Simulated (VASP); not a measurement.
# GaN (P1) in VASP: a series of runs

Runs on GaN. Level: PBEsol. Tasks: single point.

Program: VASP 6.6.1. These are calculated values, not measurements. Logs are shortened: lines on timing, memory, paths and dates and some standing lists are left out, and cuts for length are marked.

## 1. The cell of the first run

The typed cell holds 16 atoms: a = 6.366 Å, b = 6.366 Å, c = 5.184 Å, α = 90.00°, β = 90.00°, γ = 120.00°.

## 2. Single point, PBEsol

The input, INCAR:

```
ALGO = Normal ; EDIFF = 1E-7
ENCUT = 520 ; GGA = PS
ISIF = 2 ; ISMEAR = -1
LASPH = True ; LCHARG = False
LREAL = Auto ; LWAVE = False
NBANDS = 86 ; NELM = 80
PREC = Accurate ; SIGMA = 0.069
```

The input, KPOINTS:

```
k-points
0
Gamma
  3 3 4
```

The input, POSCAR:

```
GaN
1.0
    6.3662991625      0.0000000000      0.0000000000
   -3.1831495813      5.5133768028      0.0000000000
    0.0000000000      0.0000000000      5.1836255286
Ga N
8 8
Direct
    0.1800773846      0.3327407260      0.0023875181
    0.3435252343      0.1724070445      0.4890918501
    0.1536142565      0.8376971437      0.0146245132
    0.3330569263      0.6700809925      0.4967675589
    0.6849758481      0.3108962187     -0.0035309264
    0.8320495932      0.1652158074      0.5103630626
    0.6515788889      0.8233003407      0.0151828097
    0.8295621359      0.6463079030      0.4775634325
    0.1615792615      0.3265969413      0.3716865714
    0.3531851448      0.1834605245      0.8707710414
    0.1692038921      0.8444967878      0.3883949542
    0.3342905241      0.6918941216      0.8772063057
    0.6605888378      0.3119725100      0.3486654254
    0.8634928332      0.1491289330      0.8544251462
    0.6818007759      0.8391882444      0.3766772868
    0.8089169032      0.6328043819      0.8699908925
```

Potentials or basis: VASP PAW PBE potentials, release 64 (Ga_d, N).

Run with:

```
> cat potpaw_PBE.64/Ga_d/POTCAR potpaw_PBE.64/N/POTCAR > POTCAR
> mpirun -np 1 vasp_std > vasp.out
```

OUTCAR:

```text
EDIFF = 1E-7
   ENCUT = 520
   GGA = PS
   ISIF = 2
   ISMEAR = -1
   LASPH = True
   LREAL = Auto
   NELM = 80
   PREC = Accurate

 ion  position               nearest neighbor table
   1  0.180  0.333  0.002-  10 1.91  14 1.91   9 1.92  12 2.09
   2  0.344  0.172  0.489-  11 1.88  13 1.90   9 1.95  10 1.98
   3  0.154  0.838  0.015-  12 1.94  11 1.94  16 2.05  10 2.05
   4  0.333  0.670  0.497-  11 1.95  12 1.98   9 2.00  15 2.02
   5  0.685  0.311  0.996-  13 1.83  16 1.91  10 1.96  14 2.02
   6  0.832  0.165  0.510-  14 1.80  15 1.93  13 1.95   9 1.95
[... 8 lines left out ...]
  15  0.682  0.839  0.377-   7 1.88   6 1.93   8 1.95   4 2.02
  16  0.809  0.633  0.870-   5 1.91   8 2.04   3 2.05   7 2.06

  LATTYP: Found a hexagonal cell.
 ALAT       =     6.3662991625
 C/A-ratio  =     0.8142290201

  Lattice vectors:

 A1 = (   6.3662991625,   0.0000000000,   0.0000000000)
 A2 = (  -3.1831495813,   5.5133768028,   0.0000000000)
 A3 = (   0.0000000000,   0.0000000000,   5.1836255286)

Analysis of symmetry for initial positions (statically):
=====================================================================
 Subroutine PRICEL returns:
 Original cell was already a primitive cell.

 Routine SETGRP: Setting up the symmetry group for a
 hexagonal supercell.

 Subroutine GETGRP returns: Found  1 space group operations
 (whereof  1 operations were pure point group operations)
 out of a pool of 24 trial point group operations.

The static configuration has the point symmetry C_1 .

Analysis of symmetry for dynamics (positions and initial velocities):
=====================================================================
 Subroutine PRICEL returns:
 Original cell was already a primitive cell.

 Routine SETGRP: Setting up the symmetry group for a
 hexagonal supercell.

 Subroutine GETGRP returns: Found  1 space group operations
 (whereof  1 operations were pure point group operations)
 out of a pool of 24 trial point group operations.

The dynamic configuration has the point symmetry C_1 .

 Subroutine INISYM returns: Found  1 space group operations
 (whereof  1 operations are pure point group operations),
 and found     1 'primitive' translations

----------------------------------------------------------------------------------------

                                     Primitive cell

  volume of cell :     181.9443

  direct lattice vectors                    reciprocal lattice vectors
     6.366299162  0.000000000  0.000000000     0.157077130  0.090688523  0.000000000
    -3.183149581  5.513376803  0.000000000     0.000000000  0.181377046  0.000000000
     0.000000000  0.000000000  5.183625529     0.000000000  0.000000000  0.192915170

  length of vectors
     6.366299162  6.366299163  5.183625529     0.181377046  0.181377046  0.192915170

  position of ions in fractional coordinates (direct lattice)
     0.180077385  0.332740726  0.002387518
     0.343525234  0.172407044  0.489091850
     0.153614256  0.837697144  0.014624513
     0.333056926  0.670080992  0.496767559
     0.684975848  0.310896219  0.996469074
     0.832049593  0.165215807  0.510363063
[... 8 lines left out ...]
     0.681800776  0.839188244  0.376677287
     0.808916903  0.632804382  0.869990892

  ion indices of the primitive-cell ions
   primitive index   ion index
                 1           1
                 2           2
                 3           3
                 4           4
                 5           5
                 6           6
[... 8 lines left out ...]
                15          15
                16          16

----------------------------------------------------------------------------------------

 KPOINTS: k-points

Automatic generation of k-mesh.
 Grid dimensions read from file:
 generate k-points for:    3    3    4

 Generating k-lattice:

  Cartesian coordinates                     Fractional coordinates (reciprocal lattice)
     0.052359043  0.030229508  0.000000000     0.333333333  0.000000000  0.000000000
     0.000000000  0.060459015  0.000000000     0.000000000  0.333333333  0.000000000
     0.000000000  0.000000000  0.048228792     0.000000000  0.000000000  0.250000000

  Length of vectors
     0.060459015  0.060459015  0.048228792

  Shift w.r.t. Gamma in fractional coordinates (k-lattice)
     0.000000000  0.000000000  0.000000000

 Subroutine IBZKPT returns following result:
 ===========================================

 Found     19 irreducible k-points:

 Following reciprocal coordinates:
            Coordinates               Weight
  0.000000  0.000000  0.000000      1.000000
  0.333333  0.000000  0.000000      2.000000
  0.000000  0.333333  0.000000      2.000000
 -0.333333  0.333333  0.000000      2.000000
  0.333333  0.333333  0.000000      2.000000
  0.000000  0.000000  0.250000      2.000000
[... 11 lines left out ...]
 -0.333333  0.333333  0.500000      2.000000
  0.333333  0.333333  0.500000      2.000000
   k-points           NKPTS =     19   k-points in BZ     NKDIM =     19   number of bands    NBANDS=     86
   number of dos      NEDOS =    301   number of ions     NIONS =     16
   total plane-waves  NPLWV =  92160
   dimension x,y,z NGX =    48 NGY =   48 NGZ =   40
   dimension x,y,z NGXF=    96 NGYF=   96 NGZF=   80
   ions per type =               8   8
   NGX,Y,Z   is equivalent  to a cutoff of  12.53, 12.53, 12.83 a.u.
   NGXF,Y,Z  is equivalent  to a cutoff of  25.07, 25.07, 25.66 a.u.
 SYSTEM =  unknown system
   PREC   = accura    normal or accurate (medium, high low for compatibility)
   ISTART =      0    job   : 0-new  1-cont  2-samecut
   ICHARG =      2    charge: 1-file 2-atom 10-const
   ISPIN  =      1    spin polarized calculation?
   LNONCOLLINEAR =      F non collinear calculations
   LSORBIT =      F    spin-orbit coupling
   LASPH  =      T    aspherical Exc in radial PAW
   ENCUT  =  520.0 eV  38.22 Ry    6.18 a.u.  11.84 11.84  9.64*2*pi/ulx,y,z
   NELM   =     80;   NELMIN=  2; NELMDL= -5     # of ELM steps
   EDIFF  = 0.1E-06   stopping-criterion for ELM
   LREAL  =      T    real-space projection
   EDIFFG = 0.1E-05   stopping-criterion for IOM
   NSW    =      0    number of steps for IOM
   IBRION =     -1    ionic relax: 0-MD 1-quasi-New 2-CG
   NFREE  =      0    steps in history (QN), initial steepest desc. (CG)
   ISIF   =      2    stress and relaxation
   ISYM   =      2    0-nonsym 1-usesym 2-fastsym
   POTIM  = 0.5000    time-step for ionic-motion
   TEBEG  =    0.0;   TEEND  =   0.0 temperature during run
   PSTRESS=    0.0 pullay stress
   NELECT =     144.0000    total number of electrons
   NUPDOWN=      -1.0000    fix difference up-down
   EMIN   =  10.00;   EMAX   =-10.00  energy-range for DOS
   EFERMI =   0.00;   METHOD = LEGACY
   ISMEAR =    -1;   SIGMA  =   0.07  broadening in eV -4-tet -1-fermi 0-gaus
   EFERMI_NEDOS =   21; number of points for ismear=-14 and -15
   IALGO  =     38    algorithm
   IMIX   =      4    mixing-type and parameters
     AMIX     =   0.40;   BMIX     =  1.00
     AMIX_MAG =   1.60;   BMIX_MAG =  1.00
  volume/ion in A,a.u.               =      11.37        76.74
  Fermi-wavevector in a.u.,A,eV,Ry     =   1.514315  2.861640 31.200198  2.293150
  Thomas-Fermi vector in A             =   2.623989
   LORBIT       =      0    0 simple, 1 ext, 2 COOP (PROOUT), +10 PAW based schemes
   GGA     = PS    functional components
   LHFCALC =     F    Hartree Fock is set to
   AEXX    =    0.0000 exact exchange contribution
   IVDW    =     0    specifies the selected vdW correction
   LEPSILON=     F    determine dielectric tensor
   LRPA    =     F    only Hartree local field effects (RPA)
 non-spin polarized calculation
  energy-cutoff  :      520.00
  volume of cell :      181.94
 maximum number of plane-waves:      4969
   NGX = 23   NGY = 23   NGZ = 19

 number of electron     143.9999995 magnetization

 Free energy of the ion-electron system (eV)
  ---------------------------------------------------
  ext. energy  EPLUGINS =         0.00000000
  ---------------------------------------------------
  free energy    TOTEN  =      -103.56245004 eV

  energy without entropy =     -103.56244857  energy(sigma->0) =     -103.56244931

 E-fermi :   6.2164     XC(G=0): -11.9397

 val. band max:        5.4178082696   @ k =   0.0000   0.0000   0.0000
 cond. band min:       6.9832784040   @ k =   0.0000   0.0000   0.0000
 fundamental gap:      1.5654701344
 Fermi energy:         6.2164472830

 k-point     1 :       0.0000    0.0000    0.0000
  band No.  band energies     occupation
      1     -10.9434      2.00000
      2     -10.1687      2.00000
      3     -10.0833      2.00000
      4      -9.8625      2.00000
      5      -9.7696      2.00000
      6      -9.6227      2.00000
[... 76 lines left out ...]
     83      11.5304      0.00000
     84      13.4878      0.00000

 k-point     2 :       0.3333    0.0000    0.0000
  band No.  band energies     occupation
      1     -10.7265      2.00000
      2     -10.2485      2.00000
      3     -10.0674      2.00000
      4      -9.9097      2.00000
      5      -9.7764      2.00000
      6      -9.6037      2.00000
[... 1468 lines left out ...]
     83      12.5682      0.00000
     84      12.8096      0.00000

 k-point    19 :       0.3333    0.3333    0.5000
  band No.  band energies     occupation
      1     -10.3858      2.00000
      2     -10.1139      2.00000
      3     -10.0310      2.00000
      4      -9.8996      2.00000
      5      -9.7397      2.00000
      6      -9.5859      2.00000
[... 76 lines left out ...]
     83      12.3683      0.00000
     84      12.5332      0.00000
 [bands above 84 left out]

------------------------ aborting loop because EDIFF is reached ----------------------------------------

  FORCE on cell =-STRESS in cart. coord.  units (eV):
  Direction    XX          YY          ZZ          XY          YZ          ZX
  --------------------------------------------------------------------------------------
  -------------------------------------------------------------------------------------
  Total       -0.9090500     -1.4655993      4.9138545      0.9770611     -0.0461952      1.0079787
  in kB       -8.0049755    -12.9058759     43.2707612      8.6038728     -0.4067888      8.8761289
  external PRESSURE =       7.4533033 kB  Pullay stress =       0.0000000 kB

 VOLUME and BASIS-vectors are now :
 -----------------------------------------------------------------------------
  energy-cutoff  :      520.00
  volume of cell :      181.94
      direct lattice vectors                 reciprocal lattice vectors
     6.366299162  0.000000000  0.000000000     0.157077130  0.090688523  0.000000000
    -3.183149581  5.513376803  0.000000000     0.000000000  0.181377046  0.000000000
     0.000000000  0.000000000  5.183625529     0.000000000  0.000000000  0.192915170

 POSITION                                       TOTAL-FORCE (eV/Angst)
 -----------------------------------------------------------------------------------
      0.08726      1.83453      0.01238        -0.024886      0.998320     -0.620614
      1.63819      0.95054      2.53527        -0.965768      0.122521      1.218085
     -1.68856      4.61854      0.07581        -0.078253      0.079811     -1.661135
     -0.01263      3.69441      2.57506         0.461845     -0.093668      0.423255
      3.37113      1.71409      5.16532        -0.541731      0.101042     -1.835064
      4.77117      0.91090      2.64553         0.729812     -0.305506     -1.902587
[... 8 lines left out ...]
      1.66929      4.62676      1.95255        -0.842991     -1.078347      0.284817
      3.13550      3.48889      4.50971         0.634961      1.658567      0.064486
 -----------------------------------------------------------------------------------
    total drift:                                0.003337     -0.003610     -0.010609

  FREE ENERGIE OF THE ION-ELECTRON SYSTEM (eV)
  ---------------------------------------------------
  free  energy   TOTEN  =      -103.5624500401 eV

  energy  without entropy=     -103.5624485705  energy(sigma->0) =     -103.56244931
```

It took 8.7 min on 1 thread of AMD EPYC 9R45 (Zen 5), shared host; peak memory 0.36 GiB.

Results:

- Free energy: -103.5625 eV
- Pressure: 0.7 GPa
- Largest force: 3.074 eV/Å
- Band gap on the k mesh: 1.57 eV

Forces on the atoms (eV/Å):
```
Ga  -0.025  0.998 -0.621
Ga  -0.966  0.123  1.218
Ga  -0.078  0.080 -1.661
Ga   0.462 -0.094  0.423
Ga  -0.542  0.101 -1.835
Ga   0.730 -0.306 -1.903
Ga   1.353 -0.112 -1.656
Ga  -0.475  0.714  1.545
N    0.252  1.087  0.263
N    0.133 -1.313 -0.030
N    0.145 -1.260 -0.838
N    0.132 -1.451  0.016
N    0.638  0.739  2.076
N   -1.551  0.113  2.652
N   -0.843 -1.078  0.285
N    0.635  1.659  0.064
```

Caveat: the stress differs along the axes, from -1 to 4 GPa; the atoms stand as in a frame of molecular dynamics; the PAW data sets were made with another functional, which shifts forces and pressure a little. Expect the measured gap to be larger: semilocal functionals such as PBEsol lack the derivative discontinuity.

## 3. Single point, PBEsol

The input, INCAR:

```
PREC = Accurate
ENCUT = 520
EDIFF = 1E-6
ISMEAR = -1
SIGMA = 0.069
LREAL = Auto
LASPH = T
NELM = 100
ALGO = Normal
ISIF = 2
LWAVE = F
LCHARG = F
GGA = PS
NBANDS = 86
```

The input, KPOINTS:

```
Automatic mesh
0
Gamma
  3 3 4
```

The input, POSCAR:

```
GaN
1.0
    6.3662991625      0.0000000000      0.0000000000
   -3.1831495813      5.5133768028      0.0000000000
    0.0000000000      0.0000000000      5.1836255286
Ga N
8 8
Direct
    0.1798221652      0.3234836043      0.0045433452
    0.3501153420      0.1733135670      0.5032842333
    0.1465501580      0.8359943760     -0.0114161410
    0.3410480753      0.6633395704      0.5063232260
    0.7111258849      0.3494658662     -0.0209916784
    0.8462129924      0.1481730760      0.4991757189
    0.6452935524      0.8220649816     -0.0163935453
    0.8337342983      0.6567115090      0.4989353466
    0.1753835425      0.3182320133      0.4078818943
    0.3457251542      0.1489907237      0.8705339487
    0.1754964190      0.8275271514      0.3902650739
    0.3118324516      0.6456148613      0.8654421457
    0.6915926352      0.3353520113      0.3992871377
    0.8440392848      0.1360512852      0.8998942872
    0.6643606746      0.8071574208      0.3732667395
    0.8341203696      0.6874278932      0.8642314101
```

Potentials or basis: VASP PAW PBE potentials, release 64 (Ga_d, N).

Run with:

```
> cat potpaw_PBE.64/Ga_d/POTCAR potpaw_PBE.64/N/POTCAR > POTCAR
> mpirun -np 1 vasp_std > vasp.out
```

Run time: 7.6 min. Hardware: 1 thread of AMD EPYC 9R45 (Zen 5), shared host; peak memory 0.36 GiB.

Results (log left out):

| Item | Value |
| --- | --- |
| Free energy | -103.2044 eV |
| Pressure | 2.2 GPa |
| Largest force | 3.326 eV/Å |
| Band gap on the k mesh | 1.62 eV |

Forces in eV/Å, atoms in the order of the input:
```
Ga   0.418 -0.371  0.552
Ga   1.304 -1.448 -0.307
Ga   2.426 -0.367  1.720
Ga  -0.519 -0.487 -1.118
Ga  -1.330 -1.339  1.140
Ga  -0.730 -0.317  0.332
Ga  -0.418 -1.374  1.831
Ga   1.027  1.010 -0.513
N   -0.552  1.103 -2.246
N    0.366  2.220  1.050
N   -0.581  0.403 -1.363
N   -0.032  0.524  1.718
N   -0.003 -1.331 -1.485
N   -0.821  2.855 -1.497
N   -0.669  1.151 -0.398
N    0.115 -2.232  0.584
```

Stress tensor (GPa, compression positive):
```
 2.27  0.16  0.42
 0.16  4.80 -1.15
 0.42 -1.15 -0.48
```

Levels at points of the mesh, in eV from the valence-band top:
```
           k point  band 70  band 71  band 72  band 73  band 74  band 75
(0.00, 0.00, 0.00)    -0.16    -0.11     0.00     1.62     3.68     4.31
(0.00, 0.00, 0.50)    -0.78    -0.50    -0.40     3.44     3.81     3.91
```

Caveat: the stress differs along the axes, from -0 to 5 GPa; the atoms stand as in a frame of molecular dynamics; the PAW data sets were made with another functional, which shifts forces and pressure a little.

## 4. Single point, PBEsol

The input, INCAR:

```
SYSTEM = GaN
ALGO = Normal
EDIFF = 1E-7
ENCUT = 520
GGA = PS
ISIF = 2
ISMEAR = -1
LASPH = .TRUE.
LCHARG = .TRUE.
LELF = .TRUE.
LREAL = Auto
LVHAR = .TRUE.
LWAVE = .FALSE.
NBANDS = 86
NELM = 100
PREC = Accurate
SIGMA = 0.069
```

The input, KPOINTS:

```
k-points
0
G
  3 3 4
  0 0 0
```

The input, POSCAR:

```
GaN
1.0
    6.3662991625      0.0000000000      0.0000000000
   -3.1831495813      5.5133768028      0.0000000000
    0.0000000000      0.0000000000      5.1836255286
Ga N
8 8
Direct
    0.1695212813      0.3264522024      0.0165752714
    0.3742773913      0.1619756878      0.4964660325
    0.1918144305      0.8530167932     -0.0024197350
    0.3375513429      0.6668938350      0.4806890440
    0.6842794604      0.3603804113      0.0017765558
    0.8546386337      0.1628535528      0.4690620467
    0.6533256843      0.8403842447     -0.0229162001
    0.8529182767      0.6708955568      0.5004244588
    0.1811662338      0.3248277896      0.3765954908
    0.3457385783      0.1935878933      0.8753084062
    0.1678354624      0.8295767120      0.3587220932
    0.3279439041      0.6820386370      0.8514447997
    0.6885219526      0.3512740140      0.3627192955
    0.8441989432      0.1896832082      0.8545960690
    0.6761556501      0.8179012901      0.3573975376
    0.8726223507      0.7306759803      0.8607886460
```

Run with:

```
> cat potpaw_PBE.64/Ga_d/POTCAR potpaw_PBE.64/N/POTCAR > POTCAR
> mpirun -np 1 vasp_std > vasp.out
```

It took 9.7 min on 1 thread of AMD EPYC 9R45 (Zen 5), shared host; peak memory 0.36 GiB.

The run converged. Its results:

```
Free energy            : -103.4364 eV
Pressure               : 1.0 GPa
Largest force          : 2.582 eV/Å
Band gap on the k mesh : 1.57 eV
```

Forces in eV/Å, atoms in the order of the input:
```
Ga  -1.106  0.982 -2.116
Ga  -2.298  0.174  0.535
Ga  -1.266  0.576 -0.766
Ga   0.635 -0.398  0.262
Ga   0.180  0.592 -1.873
Ga  -0.961 -0.385  1.362
Ga   1.301  0.789  0.039
Ga  -0.702  0.494  0.071
N    0.770  0.549  0.085
N    1.934 -0.478 -0.590
N    1.456  0.960  0.700
N    1.177 -1.089  0.646
N    1.043 -1.017  0.626
N   -0.284 -0.383  0.680
N   -1.289  1.032 -0.111
N   -0.589 -2.397  0.450
```

Stress tensor (GPa, compression positive):
```
 3.12  0.48 -1.93
 0.48 -3.33  0.79
-1.93  0.79  3.32
```

Levels at points of the mesh, in eV from the valence-band top:
```csv
k point,band 68,band 69,band 70,band 71,band 72,band 73,band 74,band 75,band 76,band 77
"(0.00, 0.00, 0.00)",-1.03,-0.89,-0.26,-0.15,0.00,1.57,3.93,4.30,4.68,4.70
"(0.00, 0.00, 0.50)",-1.51,-0.98,-0.78,-0.63,-0.24,3.34,3.66,3.80,3.92,4.00
```

Caveat: the stress differs along the axes, from -3 to 3 GPa; the atoms stand as in a frame of molecular dynamics; the PAW data sets were made with another functional, which shifts forces and pressure a little. As with any semilocal functional, this PBEsol gap is likely too small.

## 5. Overview

| cell | gap on the mesh (eV) | pressure (GPa) | largest force (eV/Å) |
| --- | --- | --- | --- |
| as given, atomic positions A | 1.57 | 0.7 | 3.07 |
| as given, atomic positions B | 1.62 | 2.2 | 3.33 |
| as given, atomic positions C | 1.57 | 1.0 | 2.58 |

Alike in all rows: task single point; level PBEsol; potentials or basis VASP PAW PBE potentials, release 64 (Ga_d, N); no spin polarisation; k mesh 3 × 3 × 4; cutoff (eV) 520; smearing fermi-dirac 0.069 eV.

Caveats: the atoms stand as in a frame of molecular dynamics; the PAW data sets were made with another functional, which shifts forces and pressure a little; the stress differs along the axes, from -1 to 4 GPa (at least some runs); the stress differs along the axes, from -0 to 5 GPa (at least some runs); the stress differs along the axes, from -3 to 3 GPa (at least some runs).

Total energies depend on the potentials used, so only differences within one code and one set of settings carry meaning.
